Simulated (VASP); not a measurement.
# What goes wrong when the modes of GaGeTe are computed with a bad input, part 3 of 3

Some phonon runs on GaGeTe get a fault in the input on purpose. Which of them show, and how? The starting structure is a computed structure from the Materials Project.

VASP 6.6.1.

Results so far: reference A1g (3) 285.2 cm⁻¹; a k mesh far too coarse A1g (3) 256.1 cm⁻¹.

**4. Modes with a loose electronic threshold**

Level of this step: LDA; plane waves and PAW (Te, Ge_d, Ga_d) (VASP).

A slip made on purpose: a loose electronic threshold. Against step 2 the input has EDIFF = 1E-04 (also changed: NELM).

INCAR

```
SYSTEM = GaGeTe
PREC = Accurate
ENCUT = 450
EDIFF = 1E-04
NELM = 60
ISMEAR = 0
SIGMA = 0.03
LREAL = .FALSE.
ALGO = Normal
GGA = CA
NBANDS = 40
LORBIT = 11
LWAVE = .FALSE.
LCHARG = .FALSE.
KPAR = 8
IBRION = 6
NFREE = 2
POTIM = 0.015
NSW = 1
ISIF = 2
```

POSCAR

```
GaGeTe
1.0
   -4.0209755328      0.0000000000      0.0000000000
    2.0104877665     -3.4822669595      0.0000000000
    2.0104877665      1.1607556532     11.3429934944
Te Ge Ga
2 2 2
Direct
    0.7617627750      0.8808813875      0.6426441626
    0.2382372250      0.1191186125      0.3573558374
    0.3563519388      0.6781759694      0.0345279084
    0.6436480612      0.3218240306      0.9654720916
    0.4977986435      0.7488993217      0.2466979652
    0.5022013565      0.2511006783      0.7533020348
```

KPOINTS

```
Automatic mesh
0
Gamma
6 6 6
0 0 0
```

Potentials, in the order of the species: Te, Ge_d and Ga_d (LDA family, release 64).

On the command line:

```sh
$ mpirun -np 8 vasp_std
```

What it wrote:

```text
[banner, memory and clock lines left out]
running    8 mpi-ranks, on    1 nodes
[...]
[... a notice as in an earlier step ...]

 LDA part: xc-table for (Slater(with rela. corr.)+CA(PZ))
 , standard interpolation
 POSCAR, INCAR and KPOINTS ok, starting setup
[...]
entering main loop
       N       E                     dE             d eps       ncg     rms          rms(c)
[... 9 cycles as in an earlier step ...]
DAV:  10    -0.263790934858E+02    0.49736E-03   -0.13456E-03  2888   0.261E-01    0.169E-01
DAV:  11    -0.263788533550E+02    0.24013E-03   -0.14381E-03  3112   0.277E-01    0.120E-01
DAV:  12    -0.263788708490E+02   -0.17494E-04   -0.40519E-04  2296   0.124E-01
   1 F= -.26378871E+02 E0= -.26378770E+02  d E =-.200851E-03
[... from here on, the cycles between the ionic steps are left out ...]
   2 F= -.26378213E+02 E0= -.26378107E+02  d E =-.211657E-03
   3 F= -.26378217E+02 E0= -.26378111E+02  d E =-.211329E-03
   4 F= -.26377972E+02 E0= -.26377870E+02  d E =-.203620E-03
   5 F= -.26378160E+02 E0= -.26378050E+02  d E =-.220276E-03
   6 F= -.26377664E+02 E0= -.26377559E+02  d E =-.209688E-03
   7 F= -.26377663E+02 E0= -.26377556E+02  d E =-.212486E-03
   8 F= -.26377447E+02 E0= -.26377355E+02  d E =-.183203E-03
   9 F= -.26377594E+02 E0= -.26377555E+02  d E =-.783483E-04
  10 F= -.26378246E+02 E0= -.26378141E+02  d E =-.208712E-03
  11 F= -.26378238E+02 E0= -.26378132E+02  d E =-.211190E-03
  12 F= -.26377387E+02 E0= -.26377271E+02  d E =-.231780E-03
  13 F= -.26377365E+02 E0= -.26377275E+02  d E =-.180290E-03
 Finite differences progress:
  Degree of freedom:   6/  6
  Displacement:        2/  2
  Total:              12/ 12
```

Wall time 3.4 min (8 MPI ranks of Intel Xeon Platinum 8259CL at 2.50GHz (Skylake/Cascade Lake), shared host); peak memory 7 GiB; 26 min of CPU time.

From OUTCAR (step 4):

```text
  Total       -0.1523410     -0.1523410      0.0740902      0.0000000      0.0000000      0.0000000
  in kB       -1.5367609     -1.5367609      0.7473952      0.0000000      0.0000000      0.0000000
  external PRESSURE =      -0.7753755 kB  Pullay stress =       0.0000000 kB

 POSITION                                       TOTAL-FORCE (eV/Angst)
 -----------------------------------------------------------------------------------
      0.00000     -2.32151      7.28951        -0.000000     -0.000000     -0.003804
     -0.00000     -0.00000      4.05348        -0.000000     -0.000000     -0.091312
      0.00000     -2.32151      0.39165        -0.000000     -0.000000     -0.102826
     -0.00000     -0.00000     10.95134        -0.000000     -0.000000     -0.011403
     -0.00000     -2.32151      2.78329         0.000000      0.000000      0.209963
      0.00000     -0.00000      8.54470        -0.000000     -0.000000     -0.000618
 -----------------------------------------------------------------------------------
    total drift:                                0.002459      0.000047      0.012670

  FREE ENERGIE OF THE ION-ELECTRON SYSTEM (eV)
  ---------------------------------------------------
  free  energy   TOTEN  =       -26.3773649449 eV

  energy  without entropy=      -26.3771846549  energy(sigma->0) =      -26.37727480

[... 2 parts as in an earlier step ...]

[... 1 further part left out ...]
[key lines of the parts left out:]
E-fermi :   5.2149
```

With a loose electronic threshold the compared modes are at the top A1g (3) 296.0, Eg (2) 289.7 cm⁻¹, at the bottom Eu 84.4, Eg (1) 54.5 cm⁻¹, with 4 more of the listed ones between; the largest shift among the levels compared is +30.9 cm⁻¹, in Eu, from the reference.

**5. Modes with low precision and real-space projectors**

A slip made on purpose: low precision and real-space projectors. Against step 2 the input has PREC = Low and LREAL = Auto (also changed: NELM).

Edit INCAR of step 4 so:

```diff
@@ -1,5 +1,5 @@
 SYSTEM = GaGeTe
-PREC = Accurate
+PREC = Low
 ENCUT = 450
-EDIFF = 1E-04
+EDIFF = 1E-08
 NELM = 60
@@ -7,3 +7,3 @@
 SIGMA = 0.03
-LREAL = .FALSE.
+LREAL = Auto
 ALGO = Normal
```

POSCAR is that of step 4.

KPOINTS is that of step 4.

On the command line:

```sh
$ mpirun -np 8 vasp_std
```

What it wrote:

```text
[banner, memory and clock lines left out]
running    8 mpi-ranks, on    1 nodes
[...]
[... a notice as in an earlier step ...]

|                                                                             |
|               ----> ADVICE to this user running VASP <----                  |
|                                                                             |
|     You have a (more or less) 'small supercell' and for smaller cells       |
|     it is recommended to use the reciprocal-space projection scheme!        |
|     The real-space optimization is not efficient for small cells and it     |
|     is also less accurate ...                                               |
|     Therefore, set LREAL=.FALSE. in the INCAR file.                         |
|                                                                             |

 LDA part: xc-table for (Slater(with rela. corr.)+CA(PZ))
 , standard interpolation
 POSCAR, INCAR and KPOINTS ok, starting setup
[...]
entering main loop
[...]
DAV:   4    -0.266834997985E+02   -0.66083E+01   -0.65854E+01  3112   0.593E+01
[...]
DAV:  17    -0.263862590506E+02   -0.15745E-07   -0.36970E-07  3352   0.447E-03    0.468E-03
DAV:  18    -0.263862590349E+02    0.15674E-07   -0.82675E-08  3192   0.295E-03    0.327E-04
DAV:  19    -0.263862590346E+02    0.26193E-09   -0.82490E-09  1720   0.523E-04
   1 F= -.26386259E+02 E0= -.26386147E+02  d E =-.224249E-03
[... from here on, the cycles between the ionic steps are left out ...]
   2 F= -.26376084E+02 E0= -.26375971E+02  d E =-.225952E-03
   3 F= -.26388660E+02 E0= -.26388547E+02  d E =-.225795E-03
   4 F= -.26385729E+02 E0= -.26385619E+02  d E =-.219784E-03
   5 F= -.26386824E+02 E0= -.26386711E+02  d E =-.225795E-03
   6 F= -.26385342E+02 E0= -.26385229E+02  d E =-.226047E-03
   7 F= -.26385024E+02 E0= -.26384911E+02  d E =-.225993E-03
   8 F= -.26385012E+02 E0= -.26384918E+02  d E =-.187699E-03
   9 F= -.26384796E+02 E0= -.26384751E+02  d E =-.893478E-04
  10 F= -.26385766E+02 E0= -.26385653E+02  d E =-.225664E-03
  11 F= -.26385729E+02 E0= -.26385616E+02  d E =-.225611E-03
  12 F= -.26384544E+02 E0= -.26384420E+02  d E =-.247402E-03
  13 F= -.26383997E+02 E0= -.26383904E+02  d E =-.186027E-03
 Finite differences progress:
  Degree of freedom:   6/  6
  Displacement:        2/  2
  Total:              12/ 12
```

The job ended after 4.7 min (8 MPI ranks; peak memory 5.2 GiB).

OUTCAR, selected parts (step 5):

```text
  Total       -1.4686812     -1.4686812      0.7548041      0.0000000      0.0000000      0.0000000
  in kB      -14.8155213    -14.8155213      7.6141892      0.0000000      0.0000000      0.0000000
  external PRESSURE =      -7.3389512 kB  Pullay stress =       0.0000000 kB

 POSITION                                       TOTAL-FORCE (eV/Angst)
 -----------------------------------------------------------------------------------
      0.00000     -2.32151      7.28951         0.000000      0.000000      0.165707
     -0.00000     -0.00000      4.05348        -0.000000     -0.000000     -0.278533
      0.00000     -2.32151      0.39165        -0.000000     -0.000000     -0.101307
     -0.00000     -0.00000     10.95134        -0.000000     -0.000000     -0.029181
     -0.00000     -2.32151      2.78329         0.000000      0.000000      0.248810
      0.00000     -0.00000      8.54470        -0.000000     -0.000000     -0.005496
 -----------------------------------------------------------------------------------
    total drift:                                0.000604      0.000358      0.058967

  FREE ENERGIE OF THE ION-ELECTRON SYSTEM (eV)
  ---------------------------------------------------
  free  energy   TOTEN  =       -26.3839967889 eV

  energy  without entropy=      -26.3838107620  energy(sigma->0) =      -26.38390378

[... 2 parts as in an earlier step ...]

[... 1 further part left out ...]
[key lines of the parts left out:]
E-fermi :   5.2123
```

Three frequencies should lie near zero, those of the translations, and here fewer than three do (the smallest in size are -64.0, -68.8 and -68.8 cm⁻¹), so no mode of this run is used. As printed, the frequencies run from -107.4 to 291.4 cm⁻¹, imaginary ones as negative numbers.

**6. Modes with a cutoff far too low**

A slip made on purpose: a cutoff far too low. Against step 2 the input has ENCUT = 170 (also changed: NELM).

Edit INCAR of step 5 so:

```diff
@@ -1,4 +1,4 @@
 SYSTEM = GaGeTe
-PREC = Low
-ENCUT = 450
+PREC = Accurate
+ENCUT = 170
 EDIFF = 1E-08
@@ -7,3 +7,3 @@
 SIGMA = 0.03
-LREAL = Auto
+LREAL = .FALSE.
 ALGO = Normal
```

POSCAR is that of step 5.

KPOINTS is that of step 5.

On the command line:

```sh
$ mpirun -np 8 vasp_std
```

What it wrote:

```text
[... set-up lines as in an earlier step ...]
 entering main loop
       N       E                     dE             d eps       ncg     rms          rms(c)
DAV:   1     0.340467181032E+03    0.34047E+03   -0.19848E+04  2808   0.991E+02
DAV:   2     0.211779644438E+02   -0.31929E+03   -0.30900E+03  2856   0.300E+02
DAV:   3    -0.643334287265E+01   -0.27611E+02   -0.27298E+02  2992   0.799E+01
DAV:   4    -0.712975794212E+01   -0.69642E+00   -0.69465E+00  3104   0.134E+01
[...]
DAV:  15    -0.387241371877E+01    0.12873E-06   -0.11569E-06  3048   0.444E-03    0.246E-03
DAV:  16    -0.387241374412E+01   -0.25351E-07   -0.16775E-07  2848   0.201E-03    0.119E-03
DAV:  17    -0.387241374379E+01    0.32742E-09   -0.11532E-08  1984   0.434E-04
   1 F= -.38724137E+01 E0= -.38724137E+01  d E =-.283992E-08
[... from here on, the cycles between the ionic steps are left out ...]
   2 F= -.38717656E+01 E0= -.38717656E+01  d E =-.302397E-08
   3 F= -.38717583E+01 E0= -.38717583E+01  d E =-.302020E-08
   4 F= -.38735150E+01 E0= -.38735150E+01  d E =-.252585E-08
   5 F= -.38698124E+01 E0= -.38698123E+01  d E =-.326865E-08
   6 F= -.38704262E+01 E0= -.38704262E+01  d E =-.511704E-08
   7 F= -.38704109E+01 E0= -.38704109E+01  d E =-.512594E-08
   8 F= -.38802415E+01 E0= -.38802414E+01  d E =-.195840E-06
   9 F= -.38618665E+01 E0= -.38618665E+01  d E =-.491955E-09
  10 F= -.38720538E+01 E0= -.38720538E+01  d E =-.290153E-08
  11 F= -.38719890E+01 E0= -.38719890E+01  d E =-.290390E-08
  12 F= -.38815166E+01 E0= -.38815166E+01  d E =-.987184E-08
  13 F= -.38608262E+01 E0= -.38608262E+01  d E =-.952685E-09
 Finite differences progress:
  Degree of freedom:   6/  6
  Displacement:        2/  2
  Total:              12/ 12
```

Wall time 2.1 min (8 MPI ranks); peak memory 2.9 GiB.

OUTCAR, selected parts (step 6):

```text
  Total     -189.6699162   -189.6699163   -190.3571656      0.0000000     -0.0000000     -0.0000000
  in kB    -1913.3210923  -1913.3210924  -1920.2538136      0.0000001     -0.0000000     -0.0000000
  external PRESSURE =   -1915.6319995 kB  Pullay stress =       0.0000000 kB

 POSITION                                       TOTAL-FORCE (eV/Angst)
 -----------------------------------------------------------------------------------
      0.00000     -2.32151      7.28951         0.000000      0.000000      0.123545
     -0.00000     -0.00000      4.05348        -0.000000     -0.000000     -0.218524
      0.00000     -2.32151      0.39165         0.000000      0.000000      0.579008
     -0.00000     -0.00000     10.95134        -0.000000     -0.000000     -0.640315
     -0.00000     -2.32151      2.78329         0.000000      0.000000      0.847288
      0.00000     -0.00000      8.54470        -0.000000     -0.000000     -0.691003
 -----------------------------------------------------------------------------------
    total drift:                                0.000041      0.000025      0.000459

  FREE ENERGIE OF THE ION-ELECTRON SYSTEM (eV)
  ---------------------------------------------------
  free  energy   TOTEN  =        -3.8608261543 eV

  energy  without entropy=       -3.8608261534  energy(sigma->0) =       -3.86082615

[... 1 part as in an earlier step ...]

[... 2 further parts left out ...]
[key lines of the parts left out:]
E-fermi :   5.0003
```

With a cutoff far too low the compared modes are at the top Eg (2) 373.2, A1g (3) 266.8 cm⁻¹, at the bottom Eg (1) -38.1, Eu -97.6 cm⁻¹, with 4 more of the listed ones between; Eu, real with the reference, turns imaginary. Imaginary, given as negative numbers: Eu and Eg (1).

**7. Comparison**

```csv
run,ended,A1g (3),Eg (2),A2u (2),A1g (2),A2u (1),A1g (1),Eu,Eg (1),"imaginary modes, each partner counted",core minutes
reference,converged,285.2,279.0,271.7,197.8,140.8,77.2,53.5,40.0,0,59.6
a k mesh far too coarse,converged,256.1,366.7,246.7,193.2,109.0,81.2,39.6,29.2,0,2.03
a loose electronic threshold,converged,296.0,289.7,277.3,210.4,150.5,85.3,84.4,54.5,0,27.5
low precision and real-space projectors,"finished, not usable",-,-,-,-,-,-,-,-,-,37.5
a cutoff far too low,converged,266.8,373.2,244.8,225.3,133.2,76.2,-97.6,-38.1,4,16.9
```

Modes are in cm⁻¹, degenerate ones as one, matched between runs by symmetry and order. A number in brackets counts the listed modes of one symmetry from the lowest. The symmetry labels come from an automatic analysis and can be wrong where levels nearly coincide. Levels within 1 cm⁻¹ of another in the first run are left out, since their labels are uncertain. Core minutes are wall time times ranks of the run shown, on a shared host.

**8. Results**

```json
{
  "A1g (3), reference": "285.2 cm⁻¹",
  "Eg (1), reference": "40.0 cm⁻¹",
  "A1g (3), a k mesh far too coarse": "256.1 cm⁻¹",
  "Eg (1), a k mesh far too coarse": "29.2 cm⁻¹",
  "A1g (3), a loose electronic threshold": "296.0 cm⁻¹",
  "Eg (1), a loose electronic threshold": "54.5 cm⁻¹",
  "A1g (3), a cutoff far too low": "266.8 cm⁻¹",
  "Eg (1), a cutoff far too low": "-38.1 cm⁻¹",
  "run with low precision and real-space projectors": "finished, not usable"
}
```

**Reading.** Finished, but so rough that the translations don't all come out near zero: low precision and real-space projectors. Finished, but with signs in the output that stand out against the reference: a k mesh far too coarse, with modes among those compared off by up to +88 cm⁻¹, in Eg (2) (signs: a pressure of 29.0 GPa on the undisplaced cell and forces of up to 2.07 eV/Å on the undisplaced atoms); a loose electronic threshold, with modes among those compared off by up to +31 cm⁻¹, in Eu (signs: a pressure of 0.4 GPa on the undisplaced cell and a translation at -10 cm⁻¹ instead of zero); a cutoff far too low, with Eu turned imaginary, like 1 more of the compared levels (signs: a pressure of -191.5 GPa on the undisplaced cell, forces of up to 0.69 eV/Å on the undisplaced atoms and imaginary modes). Further runs on this material are not shown.

[Lines on the potential files, build, host, timing and source positions are cut from VASP's logs without a mark.]

[Logs are printed without paths, hosts, clocks, repeated set-up lines and the standing remarks that a program may print on its own settings, such as how far it seeks lower states.]

[Hosts, paths, dates, database ids (printed as entryN), source tags and the programs' standing remarks are cut or masked in the printed files.]
